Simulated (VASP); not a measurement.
# K2TiF6 in VASP: single point with r2SCAN

Aim: the single point of K2TiF6 with r2SCAN.

All numbers are computed with VASP 6.6.1; they aren't measurements. Logs are shortened: lines on timing, memory, paths and dates and some standing lists are left out, and cuts for length are marked.

**1. The cell of the first run**

The typed cell holds 9 atoms: a = 5.753 Å, b = 5.753 Å, c = 4.687 Å, α = 90.00°, β = 90.00°, γ = 120.00°.

**2. Single point, r2SCAN**

The input, POSCAR:

```
K2TiF6
1.0
    5.7533970000      0.0000000000      0.0000000000
   -2.8766990000      4.9825930000      0.0000000000
    0.0000000000      0.0000000000      4.6872820000
F Ti K
6 1 2
Direct
    0.1560000000      0.8440000000      0.2440000000
    0.1560000000      0.3120000000      0.2440000000
    0.6880000000      0.8440000000      0.2440000000
    0.8440000000      0.1560000000      0.7560000000
    0.3120000000      0.1560000000      0.7560000000
    0.8440000000      0.6880000000      0.7560000000
    0.0000000000      0.0000000000      0.0000000000
    0.3333000000      0.6667000000      0.7000000000
    0.6667000000      0.3333000000      0.3000000000
```

The input, INCAR.step1:

```
SYSTEM = K2TiF6
ALGO     = Normal         ! electronic algorithm
EDIFF    = 1E-4           ! SCF threshold, eV
ENCUT    = 520            ! plane-wave cutoff, eV
GGA      = PE             ! functional
ISMEAR   = -1             ! smearing method
LASPH    = .TRUE.         ! aspherical terms in the spheres
LCHARG   = .FALSE.        ! write CHGCAR
LREAL    = .FALSE.        ! projectors in reciprocal space
LWAVE    = .TRUE.         ! write WAVECAR
NBANDS   = 46             ! bands
NELM     = 80             ! most SCF steps
PREC     = Accurate       ! precision mode
SIGMA    = 0.0171         ! smearing width, eV
```

The input, INCAR.step2:

```
SYSTEM = K2TiF6
ALGO     = Normal         ! electronic algorithm
EDIFF    = 1E-6           ! SCF threshold, eV
ENCUT    = 520            ! plane-wave cutoff, eV
ISIF     = 2              ! what is computed and relaxed
ISMEAR   = -1             ! smearing method
ISTART   = 1            
LASPH    = .TRUE.         ! aspherical terms in the spheres
LCHARG   = .TRUE.         ! write CHGCAR
LELF     = .TRUE.         ! ELF
LMIXTAU  = .TRUE.       
LREAL    = .FALSE.        ! projectors in reciprocal space
LVHAR    = .TRUE.       
LWAVE    = .FALSE.        ! write WAVECAR
METAGGA  = R2SCAN         ! meta-GGA
NBANDS   = 46             ! bands
NELM     = 80             ! most SCF steps
PREC     = Accurate       ! precision mode
SIGMA    = 0.0171         ! smearing width, eV
```

The input, KPOINTS:

```
k-points
0
G
  5 5 6
  0 0 0
```

Potentials or basis: VASP PAW PBE potentials, release 64 (F, Ti_sv, K_sv).

Run with:

```
$ cat potpaw_PBE.64/F/POTCAR potpaw_PBE.64/Ti_sv/POTCAR potpaw_PBE.64/K_sv/POTCAR > POTCAR
$ cp INCAR.step1 INCAR
$ mpirun -np 1 vasp_std > vasp.out
$ cp INCAR.step2 INCAR
$ mpirun -np 1 vasp_std > vasp.out
```

OUTCAR:

```text
SYSTEM = K2TiF6
   EDIFF = 1E-6
   ENCUT = 520
   ISIF = 2
   ISMEAR = -1
   ISTART = 1
   LASPH = .TRUE.
   LREAL = .FALSE.
   METAGGA = R2SCAN
   NELM = 80
   PREC = Accurate

 ion  position               nearest neighbor table
   1  0.156  0.844  0.244-   7 1.93   8 2.77
   2  0.156  0.312  0.244-   7 1.93   8 2.77
   3  0.688  0.844  0.244-   7 1.93   8 2.77
   4  0.844  0.156  0.756-   7 1.93   9 2.77
   5  0.312  0.156  0.756-   7 1.93   9 2.77
   6  0.844  0.688  0.756-   7 1.93   9 2.77
   7  0.000  0.000  0.000-   3 1.93   5 1.93   4 1.93   1 1.93   2 1.93   6 1.93
   8  0.333  0.667  0.700-   1 2.77   3 2.77   2 2.77
   9  0.667  0.333  0.300-   4 2.77   5 2.77   6 2.77

  LATTYP: Found a hexagonal cell.
 ALAT       =     5.7533970000
 C/A-ratio  =     0.8146981688

  Lattice vectors:

 A1 = (   5.7533970000,   0.0000000000,   0.0000000000)
 A2 = (  -2.8766990000,   4.9825930000,   0.0000000000)
 A3 = (   0.0000000000,   0.0000000000,   4.6872820000)

Analysis of symmetry for initial positions (statically):
=====================================================================
 Subroutine PRICEL returns:
 Original cell was already a primitive cell.

 Routine SETGRP: Setting up the symmetry group for a
 hexagonal supercell.

 Subroutine GETGRP returns: Found  4 space group operations
 (whereof  4 operations were pure point group operations)
 out of a pool of 24 trial point group operations.

The static configuration has the point symmetry C_2h.

Analysis of symmetry for dynamics (positions and initial velocities):
=====================================================================
 Subroutine PRICEL returns:
 Original cell was already a primitive cell.

 Routine SETGRP: Setting up the symmetry group for a
 hexagonal supercell.

 Subroutine GETGRP returns: Found  4 space group operations
 (whereof  4 operations were pure point group operations)
 out of a pool of 24 trial point group operations.

The dynamic configuration has the point symmetry C_2h.

 Subroutine INISYM returns: Found  4 space group operations
 (whereof  4 operations are pure point group operations),
 and found     1 'primitive' translations

----------------------------------------------------------------------------------------

                                     Primitive cell

  volume of cell :     134.3695

  direct lattice vectors                    reciprocal lattice vectors
     5.753397000  0.000000000  0.000000000     0.173810359  0.100349374  0.000000000
    -2.876699000  4.982593000  0.000000000     0.000000000  0.200698712  0.000000000
     0.000000000  0.000000000  4.687282000     0.000000000  0.000000000  0.213343255

  length of vectors
     5.753397000  5.753401615  4.687282000     0.200698873  0.200698712  0.213343255

  position of ions in fractional coordinates (direct lattice)
     0.156000000  0.844000000  0.244000000
     0.156000000  0.312000000  0.244000000
     0.688000000  0.844000000  0.244000000
     0.844000000  0.156000000  0.756000000
     0.312000000  0.156000000  0.756000000
     0.844000000  0.688000000  0.756000000
     0.000000000  0.000000000  0.000000000
     0.333300000  0.666700000  0.700000000
     0.666700000  0.333300000  0.300000000

  ion indices of the primitive-cell ions
   primitive index   ion index
                 1           1
                 2           2
                 3           3
                 4           4
                 5           5
                 6           6
                 7           7
                 8           8
                 9           9

----------------------------------------------------------------------------------------

 KPOINTS: k-points

Automatic generation of k-mesh.
 Grid dimensions read from file:
 generate k-points for:    5    5    6

 Generating k-lattice:

  Cartesian coordinates                     Fractional coordinates (reciprocal lattice)
     0.034762072  0.020069875  0.000000000     0.200000000  0.000000000  0.000000000
     0.000000000  0.040139742  0.000000000     0.000000000  0.200000000  0.000000000
     0.000000000  0.000000000  0.035557209     0.000000000  0.000000000  0.166666667

  Length of vectors
     0.040139775  0.040139742  0.035557209

  Shift w.r.t. Gamma in fractional coordinates (k-lattice)
     0.000000000  0.000000000  0.000000000

 Subroutine IBZKPT returns following result:
 ===========================================

 Found     48 irreducible k-points:

 Following reciprocal coordinates:
            Coordinates               Weight
  0.000000  0.000000  0.000000      1.000000
  0.200000  0.000000  0.000000      4.000000
 -0.200000  0.200000  0.000000      2.000000
  0.400000  0.000000  0.000000      4.000000
 -0.400000  0.400000  0.000000      2.000000
  0.200000  0.200000  0.000000      2.000000
[... 16 lines left out ...]
  0.400000  0.400000  0.166667      4.000000
 -0.400000 -0.200000  0.166667      4.000000
 [... further k-points ...]
   k-points           NKPTS =     48   k-points in BZ     NKDIM =     48   number of bands    NBANDS=     46
   number of dos      NEDOS =    301   number of ions     NIONS =      9
   total plane-waves  NPLWV =  82944
   dimension x,y,z NGX =    48 NGY =   48 NGZ =   36
   dimension x,y,z NGXF=    96 NGYF=   96 NGZF=   72
   ions per type =               6   1   2
   NGX,Y,Z   is equivalent  to a cutoff of  13.87, 13.87, 12.77 a.u.
   NGXF,Y,Z  is equivalent  to a cutoff of  27.74, 27.74, 25.54 a.u.
 SYSTEM =  K2TiF6
   PREC   = accura    normal or accurate (medium, high low for compatibility)
   ISTART =      1    job   : 0-new  1-cont  2-samecut
   ICHARG =      0    charge: 1-file 2-atom 10-const
   ISPIN  =      1    spin polarized calculation?
   LNONCOLLINEAR =      F non collinear calculations
   LSORBIT =      F    spin-orbit coupling
   LASPH  =      T    aspherical Exc in radial PAW
   ENCUT  =  520.0 eV  38.22 Ry    6.18 a.u.  10.70 10.70  8.72*2*pi/ulx,y,z
   NELM   =     80;   NELMIN=  2; NELMDL=  0     # of ELM steps
   EDIFF  = 0.1E-05   stopping-criterion for ELM
   LREAL  =      F    real-space projection
   EDIFFG = 0.1E-04   stopping-criterion for IOM
   NSW    =      0    number of steps for IOM
   IBRION =     -1    ionic relax: 0-MD 1-quasi-New 2-CG
   NFREE  =      0    steps in history (QN), initial steepest desc. (CG)
   ISIF   =      2    stress and relaxation
   ISYM   =      2    0-nonsym 1-usesym 2-fastsym
   POTIM  = 0.5000    time-step for ionic-motion
   TEBEG  =    0.0;   TEEND  =   0.0 temperature during run
   PSTRESS=    0.0 pullay stress
   NELECT =      72.0000    total number of electrons
   NUPDOWN=      -1.0000    fix difference up-down
   EMIN   =  10.00;   EMAX   =-10.00  energy-range for DOS
   EFERMI =   0.00;   METHOD = LEGACY
   ISMEAR =    -1;   SIGMA  =   0.02  broadening in eV -4-tet -1-fermi 0-gaus
   EFERMI_NEDOS =   21; number of points for ismear=-14 and -15
   IALGO  =     38    algorithm
   IMIX   =      4    mixing-type and parameters
     AMIX     =   0.40;   BMIX     =  1.00
     AMIX_MAG =   1.60;   BMIX_MAG =  1.00
  volume/ion in A,a.u.               =      14.93       100.75
  Fermi-wavevector in a.u.,A,eV,Ry     =   1.329695  2.512759 24.056310  1.768089
  Thomas-Fermi vector in A             =   2.458838
   LORBIT       =      0    0 simple, 1 ext, 2 COOP (PROOUT), +10 PAW based schemes
   METAGGA = R2SCAN    functional components
   LHFCALC =     F    Hartree Fock is set to
   AEXX    =    0.0000 exact exchange contribution
   IVDW    =     0    specifies the selected vdW correction
   LEPSILON=     F    determine dielectric tensor
   LRPA    =     F    only Hartree local field effects (RPA)
 non-spin polarized calculation
  energy-cutoff  :      520.00
  volume of cell :      134.37
 maximum number of plane-waves:      3665
 NGX is ok and might be reduce to    48
   NGX = 21   NGY = 21   NGZ = 17

 number of electron      71.9999978 magnetization

 Free energy of the ion-electron system (eV)
  ---------------------------------------------------
  ext. energy  EPLUGINS =         0.00000000
  ---------------------------------------------------
  free energy    TOTEN  =       -74.98584510 eV

  energy without entropy =      -74.98584510  energy(sigma->0) =      -74.98584510

 E-fermi :  -2.5116     XC(G=0):  -9.6598

 val. band max:       -2.8932573934   @ k =  -0.2000   0.2000   0.3333
 cond. band min:       1.9798695691   @ k =   0.4000   0.0000   0.5000
 fundamental gap:      4.8731269625
 Fermi energy:        -2.5115687083

 k-point     1 :       0.0000    0.0000    0.0000
  band No.  band energies     occupation
      1     -60.7385      2.00000
      2     -35.9505      2.00000
      3     -35.9504      2.00000
      4     -35.9022      2.00000
      5     -29.3882      2.00000
      6     -29.3404      2.00000
[... 38 lines left out ...]
     45       9.4150      0.00000
     46       9.7033      0.00000

 k-point     2 :       0.2000    0.0000    0.0000
  band No.  band energies     occupation
      1     -60.7385      2.00000
      2     -35.9505      2.00000
      3     -35.9504      2.00000
      4     -35.9021      2.00000
      5     -29.3831      2.00000
      6     -29.3436      2.00000
[... 38 lines left out ...]
     45       9.4159      0.00000
     46       9.6043      0.00000

 k-point     3 :      -0.2000    0.2000    0.0000
  band No.  band energies     occupation
      1     -60.7385      2.00000
      2     -35.9506      2.00000
      3     -35.9504      2.00000
      4     -35.9021      2.00000
      5     -29.3831      2.00000
      6     -29.3436      2.00000
[... 1018 lines left out ...]
     45       9.7005      0.00000
     46       9.9150      0.00000

 k-point    24 :      -0.4000   -0.2000    0.1667
  band No.  band energies     occupation
      1     -60.7385      2.00000
      2     -35.9506      2.00000
      3     -35.9504      2.00000
      4     -35.9026      2.00000
      5     -29.3648      2.00000
      6     -29.3562      2.00000
[... 38 lines left out ...]
     45       9.7006      0.00000
     46       9.9183      0.00000

 [... further k-points ...]

------------------------ aborting loop because EDIFF is reached ----------------------------------------

  FORCE on cell =-STRESS in cart. coord.  units (eV):
  Direction    XX          YY          ZZ          XY          YZ          ZX
  --------------------------------------------------------------------------------------
  -------------------------------------------------------------------------------------
  Total       -3.5364956     -3.5372592     -6.3297114     -0.0006548     -0.0001278      0.0002213
  in kB      -42.1679864    -42.1770916    -75.4733542     -0.0078072     -0.0015234      0.0026391
  external PRESSURE =     -53.2728107 kB  Pullay stress =       0.0000000 kB

 VOLUME and BASIS-vectors are now :
 -----------------------------------------------------------------------------
  energy-cutoff  :      520.00
  volume of cell :      134.37
      direct lattice vectors                 reciprocal lattice vectors
     5.753397000  0.000000000  0.000000000     0.173810359  0.100349374  0.000000000
    -2.876699000  4.982593000  0.000000000     0.000000000  0.200698712  0.000000000
     0.000000000  0.000000000  4.687282000     0.000000000  0.000000000  0.213343255

 POSITION                                       TOTAL-FORCE (eV/Angst)
 -----------------------------------------------------------------------------------
     -1.53040      4.20531      1.14370        -0.515030      0.297353     -1.024918
     -0.00000      1.55457      1.14370        -0.000071     -0.594929     -1.024911
      1.53040      4.20531      1.14370         0.515188      0.297526     -1.024911
      4.40710      0.77728      3.54359         0.515030     -0.297353      1.024918
      1.34629      0.77728      3.54359        -0.515188     -0.297526      1.024911
      2.87670      3.42802      3.54359         0.000071      0.594929      1.024911
      0.00000      0.00000      0.00000         0.000000     -0.000000     -0.000000
     -0.00029      3.32189      3.28110         0.000673     -0.000388     -0.051936
      2.87699      1.66070      1.40618        -0.000673      0.000388      0.051936
 -----------------------------------------------------------------------------------
    total drift:                               -0.000000      0.000000     -0.000000

  FREE ENERGIE OF THE ION-ELECTRON SYSTEM (eV)
  ---------------------------------------------------
  free  energy   TOTEN  =       -74.9858450984 eV

  energy  without entropy=      -74.9858450983  energy(sigma->0) =      -74.98584510
```

Wall time 21 min (1 thread of Intel Xeon 8481C, shared host); peak memory 0.47 GiB.

Results:

| Item | Value |
| --- | --- |
| Free energy | -74.9858 eV |
| Pressure | -5.3 GPa |
| Largest force | 1.185 eV/Å |
| Band gap on the k mesh | 4.87 eV (least direct gap 4.89 eV) |

Forces on the atoms (eV/Å):
```
F   -0.515  0.297 -1.025
F    0.000 -0.595 -1.025
F    0.515  0.298 -1.025
F    0.515 -0.297  1.025
F   -0.515 -0.298  1.025
F    0.000  0.595  1.025
Ti   0.000  0.000  0.000
K    0.001  0.000 -0.052
K   -0.001  0.000  0.052
```

Caveat: the cell stands under tension; the PAW data sets were made with another functional, which shifts forces and pressure a little.
